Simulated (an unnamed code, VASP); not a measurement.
# HfN: VASP beside the unnamed code, part 2 of 2

Aim: how closely do two programs agree when they are given the same cell, functional and k mesh? The cell is taken from a series of runs on this material, whose earlier steps may have relaxed, scaled, displaced or heated it; both programs get it as it stands.

VASP 6.6.1 and the unnamed code.

So far: Starting point; VASP: zone-centre phonons, PBEsol.

## (3) the unnamed code: zone-centre phonons, PBEsol

Level of this step: the unnamed code beside VASP: Kohn-Sham DFT, plane waves, PBEsol (unnamed code).

The unnamed code runs on its PAW soft_1 files.

The same cell, functional, mesh and smearing now go to the unnamed code, which takes its cutoff from its data sets.

Input file input.yaml:

```yaml
crystal:
  lattice:
    - [0.0, 2.2476745421, 2.27332264]
    - [2.2476745421, 0.0, 2.27332264]
    - [2.2476745421, 2.2476745421, 0.0]
  atoms:
    - { symbol: "N", position: [0.5, 0.5, 0.5] }
    - { symbol: Hf, position: [0.0, 0.0, 0.0] }
kpoints:
  mp_grid: { grid: [16, 16, 16] }
hamiltonian:
  xc: pbesol
  pseudopotentials: { kind: paw, paw: { folder: soft_1 }, xc_functional: pbe }
scf:
  occupations: { method: methfessel_paxton, width: 0.2 }
output:
  eigenvalues: true
phonons:
  method: dfpt
```

Started as:

```sh
$ dft run input.yaml --threads 4 --pin off --max-ram 10240MiB --backend cpu --events-out ev --progress --plain --runs-dir out
```

Numbers of over 12 decimals in the logs are rounded to 6 here.

Output:

```text
zone centre: on kpoints.mp_grid the ground state, and the responses unless they are solved on pairs of k-points, stand on 621 of the mesh's 4096 k-points, reduced under 8 symmetry operations, with k and −k counted as one. Each operation leaves every solved displacement unchanged or reverses it
Engine: dft, x86_64-unknown-linux-gnu
Pseudopotentials: kind: paw
Pseudopotential: N, paw, valence charge 5, recommended cutoff 420 eV (normal), soft_1/N.paw
Pseudopotential: Hf, paw, valence charge 26, recommended cutoff 420 eV (normal), soft_1/Hf.paw
Functional definition: PBEsol
  exchange = pbesol_x
  correlation = pbesol_c
Crystal: 2 atoms, lattice volume = 22.970 Å³
Basis set: ecut = 420 eV, 459 PW (Γ), exchange–correlation on 48×48×48 points (8 copies of the dense FFT grid, shifted against one another)
Bands: 20, of which v1, the nominal top of the filled ones, is band 16 counted from 1 (15 counted from 0)
Symmetry: 16 space group operations
k-points: 621 of 4096 (irreducible under 8 space group operations)
Non-local potential: N, projectors of the file, l = 0: 2, l = 1: 2, l = 2: 1
Non-local potential: Hf, projectors of the file, l = 0: 3, l = 1: 2, l = 2: 2, l = 3: 3
PAW form: soft (Blöchl's): semilocal exchange-correlation on the pseudo side does not see the compensation charge
PAW frozen core: N, regenerated for the run's functional, and the local potential with it (the file was generated under x = pbe(κ = 0.804, μ = 0.219515), c = pbe(β = 0.066725))
PAW frozen core: Hf, regenerated for the run's functional, and the local potential with it (the file was generated under x = pbe(κ = 0.804, μ = 0.219515), c = pbe(β = 0.066725))
PAW one-centre angular grid: N, 110 points (default); XC on 64 Gauss nodes
PAW one-centre angular grid: Hf, 590 points (default); XC on 64 Gauss nodes
Initial density: superposition of atomic densities (chi_scale 0.1, normalization cell, long waves kept (reshape's long-wave potential 0.00 eV rms))
Initial wavefunctions: pseudopotential atomic-orbital guess
Functional: x = pbesol(κ = 0.804, μ = 0.123457), c = pbesol(β = 0.046)
SCF iter   1: F=—  HF=-15981.045269 eV  |F-HF|=—  |Δ(HF+E_count)|=         —  Δρ=4.64e-2  dr2=2.48e-1  ethr=3.10e-3  ⟨swp⟩=4.8  Hψ=52872  notcnv=0
preconditioner: auto → Kerker (q_TF=auto, 2.868 Å⁻¹)  [metal: Δε(μ)=0.011 eV  Ē_g=19.058 eV  σ=0.200 eV  W_gap=0.05  n_scr=14 (ndim 8)  ℏωp=41.7 eV  f_vac=0.000  D(μ)=0.56/eV (n_scr^D=0)]
SCF iter   2: F=—  HF=-15981.027873 eV  |F-HF|=—  |Δ(HF+E_count)|=   1.74e-2  S|Δr|=    0.00e0  Δρ=2.85e-2  dr2=7.91e-2  ethr=8.01e-4  ⟨swp⟩=1.2  Hψ=17550  notcnv=0
SCF iter   3: F=—  HF=-15981.020212 eV  |F-HF|=—  |Δ(HF+E_count)|=   7.66e-3  S|Δr|=    0.00e0  Δρ=5.55e-3  dr2=7.21e-3  ethr=2.55e-4  ⟨swp⟩=1.0  Hψ=12284  notcnv=0
SCF iter   4: F=—  HF=-15981.018929 eV  |F-HF|=—  |Δ(HF+E_count)|=   1.28e-3  S|Δr|=    0.00e0  Δρ=1.47e-3  dr2=2.79e-4  ethr=2.32e-5  ⟨swp⟩=2.0  Hψ=13946  notcnv=0
SCF iter   5: F=—  HF=-15981.019106 eV  |F-HF|=—  |Δ(HF+E_count)|=   1.77e-4  S|Δr|=    0.00e0  Δρ=8.47e-4  dr2=9.98e-5  ethr=8.99e-7  ⟨swp⟩=2.2  Hψ=22784  notcnv=0
SCF iter   6: F=—  HF=-15981.018970 eV  |F-HF|=—  |Δ(HF+E_count)|=   1.36e-4  S|Δr|=    0.00e0  Δρ=2.54e-4  dr2=8.21e-6  ethr=3.22e-7  ⟨swp⟩=2.5  Hψ=22641  notcnv=0
SCF iter   7: F=—  HF=-15981.018971 eV  |F-HF|=—  |Δ(HF+E_count)|=   9.36e-7  S|Δr|=    0.00e0  Δρ=4.71e-5  dr2=4.11e-7  ethr=2.65e-8  ⟨swp⟩=2.2  Hψ=19985  notcnv=0
SCF iter   8: F=—  HF=-15981.018970 eV  |F-HF|=—  |Δ(HF+E_count)|=   1.06e-6  S|Δr|=    0.00e0  Δρ=1.13e-5  dr2=2.43e-8  ethr=1.33e-9  ⟨swp⟩=2.2  Hψ=22147  notcnv=0
SCF iter   9: F=—  HF=-15981.018970 eV  |F-HF|=—  |Δ(HF+E_count)|=   2.14e-8  S|Δr|=    0.00e0  Δρ=2.35e-6  dr2=1.04e-9  ethr=7.85e-11  ⟨swp⟩=3.5  Hψ=25018  notcnv=0
SCF iter  10: F=—  HF=-15981.018970 eV  |F-HF|=—  |Δ(HF+E_count)|=   1.14e-9  S|Δr|=    0.00e0  Δρ=5.70e-7  dr2=6.37e-11  ethr=3.36e-12  ⟨swp⟩=2.4  Hψ=23182  notcnv=0
SCF iter  11: F=-15981.018970 eV  HF=-15981.018970 eV  |F-HF|=0.00e0  |Δ(HF+E_count)|=  6.00e-11  S|Δr|=    0.00e0  Δρ=1.25e-7  dr2=4.29e-12  ethr=1.00e-12  ⟨swp⟩=4.1  Hψ=107494  notcnv=0
SCF 1 converged in 11 iterations: F = -15981.018970 eV  dr2 = 4.29e-12
  Residual-converged pass: ⟨swp⟩=1.0  Hψ=14916  notcnv=0  max |occ|·‖R‖ = 7.1e-9 eV (tolerance 1.0e-8 eV)  dr2=4.29e-12  dr2_onsite=3.26e-13  max |Δocc| = 6.3e-13
  greatest PAW one-centre occupation: 0.998 electrons in one spin orbital (limit 2), on the Hf atom at site 1 (counted from 0), in its partial waves of l = 0
DFPT response loops at Γ: preconditioner auto → Kerker (q_TF=auto, 2.868 Å⁻¹) (partly filled bands, converged f_vac=0.000); β = 1.00, the filter's whole step (`scf.mixing.beta` (0.50) is not read by the response loops under this deck's `scf.mixing.preconditioner`; to damp them name `kerker` or `kerker_dos`, under which they read `scf.mixing.beta`, and type it under 1.00, their step now; both keys bind the ground state too); Broyden in place of MSR1
SCF converged after 11 iterations
Stability not checked: this state was not tested for a lower state beside it, because cold or Methfessel-Paxton smearing, or corrected tetrahedra, fill the levels in a way that the test cannot read (fill_not_monotonic; see scf.lower_state_search)
Free energy (F): -15981.018970 eV
Harris-Foulkes:  -15981.018970 eV  (|F-HF|=0.00e0)
Internal energy: -15981.018960 eV  (E = F + TS)
E sigma→0 (E₀):  -15981.018967 eV
Entropy (-TS):   -0.000010 eV (-0.005 meV/atom)
Fermi energy:    22.092766 eV
Step filling:    the computed levels leave a gap of 0.0058 eV = 0.0 smearing widths at the electron count; against every level under it full and every level over it empty, smearing changes F+E_penalty+E_count by -0.204 meV and its σ→0 estimate by -0.201 meV
--- Per-component energies (eV) ---
  E_band       = 128.119531
  E_kinetic    = 539.035981
  E_local      = -5939.212993  (includes V_loc(G=0)·N_el)
  E_nonlocal   = 102.871960
  E_hartree    = 2920.771133
  E_xc         = -324.859829
  E_vxc        = -331.586991  (∫ρ·V_xc dr)
  E_paw        = -7700.798169  (= ΣΔE_a)
  E_vpaw       = -84.531549  (= ΣTr[D̂ρ^β])
  E_aug_tail   = 0.000990  (compensation charges beyond the density's cutoff)
  E_ewald      = -5580.107187
  E_core_change = 1.279155  (= ΣΔE_core)
  E_smearing   = -0.000010  (= −TS)
  E_closure    = -0.000000  (closes the sum)
  Σ components = -15981.018970   (vs F -15981.018970, Δ=0.00e0)
--- Band table (eV; the first three rows and the last of 621) ---
  k-point 0: bands = [... 12 lower, 19.1499, 19.2075, 19.2075, 21.6064, 21.7350, 21.7350, 23.7003, 24.1032]
  k-point 1: bands = [... 12 lower, 18.7632, 18.9229, 18.9580, 21.7516, 21.8610, 21.8707, 24.0057, 24.4192]
  k-point 2: bands = [... 12 lower, 17.8370, 18.3451, 18.3830, 22.0219, 22.1746, 22.2253, 24.7809, 25.2017]
  k-point 620: bands = [... 12 lower, 16.5911, 18.2298, 18.5151, 18.5151, 26.1735, 27.6370, 27.6370, 27.7153]
--- Phonons (Γ-DFPT): 4 representative perturbations + reference, on 621 of 4096 k-points (Σ response iterations 12) ---
  k mesh reduced under 8 symmetry operations, with k and −k counted as one. Each operation leaves every solved displacement unchanged or reverses it
  ASR residual: 6.995e-5 → 0.000e0 eV/Å²; symmetrization residual: 2.102e-6 eV/Å²
  ASR residual per site (eV/Å²): 6.99e-5 2.43e-5
  Γ frequencies (cm⁻¹): 0.00 0.00 0.00 472.66 506.37 506.37
  non-analytic LO–TO correction: not included (Born effective charges unavailable; polar crystals: no LO–TO splitting at Γ)
```

Run time: 23 s. Hardware: 4 threads of AMD EPYC 9R14 (Zen 4), shared host; peak memory 1.2 GiB.

## (4) Differences

Known differences besides the potentials themselves: the data sets hold 31 valence electrons in the unnamed code (on its PAW soft_1 files) and 15 in VASP; the cutoff is 420 eV in the unnamed code and 600 eV in VASP; the unnamed code makes its cores anew for this functional, VASP keeps those of its PBE data sets. Total energies have different zeros and are not compared.

Both answers:

```csv
quantity,unnamed code,VASP,difference
optical mode 1 (cm⁻¹),472.7,474.1,-0.30 %
optical mode 2 to 3 (cm⁻¹),506.4,507.9,-0.30 %
```

Modes are paired by rising frequency, not by their patterns, so a pair may set unlike modes beside each other; they are those without the splitting of longitudinal modes.

## (5) What came out

| Quantity | Value |
| --- | --- |
| r.m.s. difference of the optical zone-centre modes, each program's sorted by frequency (zone-centre phonons, PBEsol) | 1.5 cm⁻¹ |

The r.m.s. difference of the optical zone-centre modes, each program's sorted by frequency is 1.5 cm⁻¹ (zone-centre phonons, PBEsol). The data sets hold unlike numbers of valence electrons (31 in the unnamed code and 15 in VASP), so part of the differences may come from the potentials. How closely two codes agree says nothing of how well the functional describes the real material.

[Lines on the potential files, build, host, timing and source positions are cut from VASP's logs without a mark.]

[Logs are printed without paths, hosts, clocks, repeated set-up lines and the standing remarks that a program may print on its own settings, such as how far it seeks lower states.]

[Hosts, paths, dates, database ids (printed as entryN), source tags and the programs' standing remarks are cut or masked in the printed files.]

[VASP runs that did not converge can be left out without a line of their own.]
